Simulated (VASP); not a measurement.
# CaFe2P2 (I4/mmm) in VASP: single point with PBEsol

Aim: the single point of CaFe2P2 with PBEsol.

Program: VASP 6.6.1. These are calculated values, not measurements. Logs are shortened: lines on timing, memory, paths and dates and some standing lists are left out, and cuts for length are marked.

## (1) The cell of the first run

It takes space group I4/mmm (No. 139, tetragonal). The conventional cell has a = 3.787 Å, b = 3.787 Å, c = 9.643 Å, α = 90.00°, β = 90.00°, γ = 90.00°. Ca (site symmetry 4/mmm) has 10 P at 2.99 to 3.49 Å and 8 Fe at 3.07 Å and 4 Ca at 3.79 Å within 3.9 Å. Fe (site symmetry -4m2) has 4 P at 2.18 Å and 4 Fe at 2.68 Å within 2.9 Å. P (site symmetry 4mm) has 4 Fe at 2.18 Å and 1 P at 2.66 Å within 2.9 Å.

## (2) Single point, PBEsol

INCAR reads:

```
PREC = Accurate ; ENCUT = 520
EDIFF = 1E-6 ; ISMEAR = 0
SIGMA = 0.1 ; LREAL = False
LASPH = True ; NELM = 100
ALGO = Normal ; ISIF = 2
LWAVE = False ; LCHARG = False
GGA = PS ; NBANDS = 26
```

KPOINTS reads:

```
regular mesh
0
Gamma
  14 14 14
```

POSCAR reads:

```
CaFe2P2
1.0
   -1.8934285762      1.8934285762      4.8212865868
    1.8934285762     -1.8934285762      4.8212865868
    1.8934285762      1.8934285762     -4.8212865868
Ca Fe P
1 2 2
Direct
    0.0000000000      0.0000000000      0.0000000000
    0.7500000000      0.2500000000      0.5000000000
    0.2500000000      0.7500000000      0.5000000000
    0.3620165514      0.3620165514      0.0000000000
    0.6379834486      0.6379834486      0.0000000000
```

Potentials or basis: VASP PAW PBE potentials, release 64 (Ca_sv, Fe, P).

The run is started by

```
$ cat potpaw_PBE.64/Ca_sv/POTCAR potpaw_PBE.64/Fe/POTCAR potpaw_PBE.64/P/POTCAR > POTCAR
$ mpirun -np 1 vasp_std > vasp.out
```

OUTCAR:

```text
PREC = Accurate
   ENCUT = 520
   EDIFF = 1E-6
   ISMEAR = 0
   LREAL = False
   LASPH = True
   NELM = 100
   ISIF = 2
   GGA = PS

 ion  position               nearest neighbor table
   1  0.000  0.000  0.000-   5 2.99   5 2.99   5 2.99   4 2.99   5 2.99   4 2.99   4 2.99   4 2.99
                             2 3.07   3 3.07   2 3.07   3 3.07   2 3.07   2 3.07   3 3.07   3 3.07
   2  0.750  0.250  0.500-   4 2.18   5 2.18   4 2.18   5 2.18   3 2.68   3 2.68   3 2.68   3 2.68
                             1 3.07   1 3.07   1 3.07   1 3.07
   3  0.250  0.750  0.500-   4 2.18   5 2.18   4 2.18   5 2.18   2 2.68   2 2.68   2 2.68   2 2.68
                             1 3.07   1 3.07   1 3.07   1 3.07
   4  0.362  0.362  0.000-   3 2.18   2 2.18   2 2.18   3 2.18   5 2.66   1 2.99   1 2.99   1 2.99
                             1 2.99
   5  0.638  0.638  0.000-   3 2.18   2 2.18   2 2.18   3 2.18   4 2.66   1 2.99   1 2.99   1 2.99
                             1 2.99

  LATTYP: Found a body centered tetragonal cell.
 ALAT       =     3.7868571524
 C/A-ratio  =     2.5463260919

  Lattice vectors:

 A1 = (  -1.8934285762,   1.8934285762,   4.8212865868)
 A2 = (   1.8934285762,  -1.8934285762,   4.8212865868)
 A3 = (   1.8934285762,   1.8934285762,  -4.8212865868)

Analysis of symmetry for initial positions (statically):
=====================================================================
 Subroutine PRICEL returns:
 Original cell was already a primitive cell.

 Routine SETGRP: Setting up the symmetry group for a
 body centered tetragonal supercell.

 Subroutine GETGRP returns: Found 16 space group operations
 (whereof 16 operations were pure point group operations)
 out of a pool of 16 trial point group operations.

The static configuration has the point symmetry D_4h.

Analysis of symmetry for dynamics (positions and initial velocities):
=====================================================================
 Subroutine PRICEL returns:
 Original cell was already a primitive cell.

 Routine SETGRP: Setting up the symmetry group for a
 body centered tetragonal supercell.

 Subroutine GETGRP returns: Found 16 space group operations
 (whereof 16 operations were pure point group operations)
 out of a pool of 16 trial point group operations.

The dynamic configuration has the point symmetry D_4h.

 Subroutine INISYM returns: Found 16 space group operations
 (whereof 16 operations are pure point group operations),
 and found     1 'primitive' translations

----------------------------------------------------------------------------------------

                                     Primitive cell

  volume of cell :      69.1386

  direct lattice vectors                    reciprocal lattice vectors
    -1.893428576  1.893428576  4.821286587     0.000000000  0.264071223  0.103706758
     1.893428576 -1.893428576  4.821286587     0.264071223  0.000000000  0.103706758
     1.893428576  1.893428576 -4.821286587     0.264071223  0.264071223  0.000000000

  length of vectors
     5.514974877  5.514974877  5.514974877     0.283705309  0.283705309  0.373453105

  position of ions in fractional coordinates (direct lattice)
     0.000000000  0.000000000  0.000000000
     0.750000000  0.250000000  0.500000000
     0.250000000  0.750000000  0.500000000
     0.362016551  0.362016551  0.000000000
     0.637983449  0.637983449  0.000000000

  ion indices of the primitive-cell ions
   primitive index   ion index
                 1           1
                 2           2
                 3           3
                 4           4
                 5           5

----------------------------------------------------------------------------------------

 KPOINTS: regular mesh

Automatic generation of k-mesh.
 Grid dimensions read from file:
 generate k-points for:   14   14   14

 Generating k-lattice:

  Cartesian coordinates                     Fractional coordinates (reciprocal lattice)
     0.000000000  0.018862230  0.007407626     0.071428571  0.000000000 -0.000000000
     0.018862230  0.000000000  0.007407626     0.000000000  0.071428571 -0.000000000
     0.018862230  0.018862230  0.000000000     0.000000000  0.000000000  0.071428571

  Length of vectors
     0.020264665  0.020264665  0.026675222

  Shift w.r.t. Gamma in fractional coordinates (k-lattice)
     0.000000000  0.000000000  0.000000000

 Subroutine IBZKPT returns following result:
 ===========================================

 Found    244 irreducible k-points:

 Following reciprocal coordinates:
            Coordinates               Weight
  0.000000  0.000000  0.000000      1.000000
  0.071429  0.000000 -0.000000      8.000000
  0.142857 -0.000000  0.000000      8.000000
  0.214286 -0.000000  0.000000      8.000000
  0.285714 -0.000000  0.000000      8.000000
  0.357143  0.000000  0.000000      8.000000
[... 16 lines left out ...]
  0.214286  0.142857  0.000000     16.000000
  0.285714  0.142857  0.000000     16.000000
 [... further k-points ...]
   k-points           NKPTS =    244   k-points in BZ     NKDIM =    244   number of bands    NBANDS=     26
   number of dos      NEDOS =    301   number of ions     NIONS =      5
   total plane-waves  NPLWV =  74088
   dimension x,y,z NGX =    42 NGY =   42 NGZ =   42
   dimension x,y,z NGXF=    84 NGYF=   84 NGZF=   84
   ions per type =               1   2   2
   NGX,Y,Z   is equivalent  to a cutoff of  12.66, 12.66, 12.66 a.u.
   NGXF,Y,Z  is equivalent  to a cutoff of  25.32, 25.32, 25.32 a.u.
 SYSTEM =  unknown system
   PREC   = accura    normal or accurate (medium, high low for compatibility)
   ISTART =      0    job   : 0-new  1-cont  2-samecut
   ICHARG =      2    charge: 1-file 2-atom 10-const
   ISPIN  =      1    spin polarized calculation?
   LNONCOLLINEAR =      F non collinear calculations
   LSORBIT =      F    spin-orbit coupling
   LASPH  =      T    aspherical Exc in radial PAW
   ENCUT  =  520.0 eV  38.22 Ry    6.18 a.u.  10.25 10.25 10.25*2*pi/ulx,y,z
   NELM   =    100;   NELMIN=  2; NELMDL= -5     # of ELM steps
   EDIFF  = 0.1E-05   stopping-criterion for ELM
   LREAL  =      F    real-space projection
   EDIFFG = 0.1E-04   stopping-criterion for IOM
   NSW    =      0    number of steps for IOM
   IBRION =     -1    ionic relax: 0-MD 1-quasi-New 2-CG
   NFREE  =      0    steps in history (QN), initial steepest desc. (CG)
   ISIF   =      2    stress and relaxation
   ISYM   =      2    0-nonsym 1-usesym 2-fastsym
   POTIM  = 0.5000    time-step for ionic-motion
   TEBEG  =    0.0;   TEEND  =   0.0 temperature during run
   PSTRESS=    0.0 pullay stress
   NELECT =      36.0000    total number of electrons
   NUPDOWN=      -1.0000    fix difference up-down
   EMIN   =  10.00;   EMAX   =-10.00  energy-range for DOS
   EFERMI =   0.00;   METHOD = LEGACY
   ISMEAR =     0;   SIGMA  =   0.10  broadening in eV -4-tet -1-fermi 0-gaus
   EFERMI_NEDOS =   21; number of points for ismear=-14 and -15
   IALGO  =     38    algorithm
   IMIX   =      4    mixing-type and parameters
     AMIX     =   0.40;   BMIX     =  1.00
     AMIX_MAG =   1.60;   BMIX_MAG =  1.00
  volume/ion in A,a.u.               =      13.83        93.31
  Fermi-wavevector in a.u.,A,eV,Ry     =   1.317049  2.488862 23.600926  1.734619
  Thomas-Fermi vector in A             =   2.447118
   LORBIT       =      0    0 simple, 1 ext, 2 COOP (PROOUT), +10 PAW based schemes
   GGA     = PS    functional components
   LHFCALC =     F    Hartree Fock is set to
   AEXX    =    0.0000 exact exchange contribution
   IVDW    =     0    specifies the selected vdW correction
   LEPSILON=     F    determine dielectric tensor
   LRPA    =     F    only Hartree local field effects (RPA)
 non-spin polarized calculation
 Gauss-broadening in eV      SIGMA  =   0.10
  energy-cutoff  :      520.00
  volume of cell :       69.14
 maximum number of plane-waves:      1875
 NGX is ok and might be reduce to    42
   NGX = 21   NGY = 21   NGZ = 21

 number of electron      36.0000000 magnetization

 Free energy of the ion-electron system (eV)
  ---------------------------------------------------
  ext. energy  EPLUGINS =         0.00000000
  ---------------------------------------------------
  free energy    TOTEN  =       -36.28380340 eV

  energy without entropy =      -36.27428981  energy(sigma->0) =      -36.27904661

 E-fermi :   7.4458     XC(G=0): -11.8513

 val. band max:        7.4385916917   @ k =   0.2857   0.2857   0.0714
 cond. band min:       7.4467365534   @ k =  -0.4286  -0.4286   0.1429
 fundamental gap:      0.0081448617
 Fermi energy:         7.4457794774

 k-point     1 :       0.0000    0.0000    0.0000
  band No.  band energies     occupation
      1     -32.5334      2.00000
      2     -13.6989      2.00000
      3     -13.6973      2.00000
      4     -13.6973      2.00000
      5      -5.8929      2.00000
      6      -2.7183      2.00000
[... 18 lines left out ...]
     25      12.6584      0.00000
     26      12.7496      0.00000

 k-point     2 :       0.0714    0.0000   -0.0000
  band No.  band energies     occupation
      1     -32.5329      2.00000
      2     -13.7066      2.00000
      3     -13.6981      2.00000
      4     -13.6964      2.00000
      5      -5.8415      2.00000
      6      -2.7411      2.00000
[... 18 lines left out ...]
     25      12.4627      0.00000
     26      12.8673      0.00000

 k-point     3 :       0.1429   -0.0000    0.0000
  band No.  band energies     occupation
      1     -32.5315      2.00000
      2     -13.7324      2.00000
      3     -13.6959      2.00000
      4     -13.6937      2.00000
      5      -5.6917      2.00000
      6      -2.8072      2.00000
[... 572 lines left out ...]
 k-point    23 :       0.2143    0.1429    0.0000
  band No.  band energies     occupation
      1     -32.5277      2.00000
      2     -13.7641      2.00000
      3     -13.7210      2.00000
      4     -13.6918      2.00000
      5      -5.2151      2.00000
      6      -3.0769      2.00000
[... 18 lines left out ...]
     25      12.3566      0.00000
     26      12.6039      0.00000

 k-point    24 :       0.2857    0.1429    0.0000
  band No.  band energies     occupation
      1     -32.5255      2.00000
      2     -13.8021      2.00000
      3     -13.7160      2.00000
      4     -13.6878      2.00000
      5      -4.9275      2.00000
      6      -3.1904      2.00000
[... 18 lines left out ...]
     25      12.3539      0.00000
     26      12.5690      0.00000

 [... further k-points ...]
[... 5 lines left out ...]
  --------------------------------------------------------------------------------------
  -------------------------------------------------------------------------------------
  Total        0.3272886      0.3272886      0.2024537      0.0000000      0.0000000      0.0000000
  in kB        7.5843899      7.5843899      4.6915416      0.0000000      0.0000000      0.0000000
  external PRESSURE =       6.6201071 kB  Pullay stress =       0.0000000 kB

 VOLUME and BASIS-vectors are now :
 -----------------------------------------------------------------------------
  energy-cutoff  :      520.00
  volume of cell :       69.14
      direct lattice vectors                 reciprocal lattice vectors
    -1.893428576  1.893428576  4.821286587     0.000000000  0.264071223  0.103706758
     1.893428576 -1.893428576  4.821286587     0.264071223  0.000000000  0.103706758
     1.893428576  1.893428576 -4.821286587     0.264071223  0.264071223  0.000000000

 POSITION                                       TOTAL-FORCE (eV/Angst)
 -----------------------------------------------------------------------------------
      0.00000      0.00000      0.00000        -0.000000     -0.000000      0.000000
     -0.00000      1.89343      2.41064        -0.000000     -0.000000      0.000000
      1.89343     -0.00000      2.41064        -0.000000     -0.000000      0.000000
      0.00000      0.00000      3.49077         0.000000      0.000000      0.054260
      0.00000      0.00000      6.15180         0.000000      0.000000     -0.054260
 -----------------------------------------------------------------------------------
    total drift:                               -0.000000     -0.000000      0.000000

  FREE ENERGIE OF THE ION-ELECTRON SYSTEM (eV)
  ---------------------------------------------------
  free  energy   TOTEN  =       -36.2838034041 eV

  energy  without entropy=      -36.2742898080  energy(sigma->0) =      -36.27904661
```

Wall time 6 min (1 thread of Intel Xeon Platinum 8481C at 2.70GHz (Sapphire Rapids), shared host); peak memory 0.59 GiB.

What came out:

| Property | Result |
| --- | --- |
| Free energy | -36.2838 eV |
| Pressure | 0.7 GPa |
| Largest force | 0.054 eV/Å |
| Band gap on the k mesh | zero (band 18 reaches 8.27 eV, above the bottom of band 19 at 6.84 eV) |

Forces on the atoms (eV/Å):
```
Ca   0.000  0.000  0.000
Fe   0.000  0.000  0.000
Fe   0.000  0.000  0.000
P    0.000  0.000  0.054
P    0.000  0.000 -0.054
```

Stress tensor (GPa, compression positive):
```
0.76 0.00 0.00
0.00 0.76 0.00
0.00 0.00 0.47
```

Levels at points of the mesh, in eV from the Fermi level:
```tsv
k point	band 16	band 17	band 18	band 19	band 20	band 21
(0.00, 0.00, 0.00)	-0.42	-0.25	-0.25	0.57	0.72	2.30
(0.50, 0.00, 0.00)	-1.54	-0.98	-0.58	0.83	1.70	1.89
(0.50, 0.50, 0.00)	-1.04	-0.83	-0.62	-0.60	0.80	0.85
(0.50, 0.50, 0.50)	-0.04	-0.04	0.24	0.57	1.99	2.09
```

Caveat: the PAW data sets were made with another functional, which shifts forces and pressure a little.
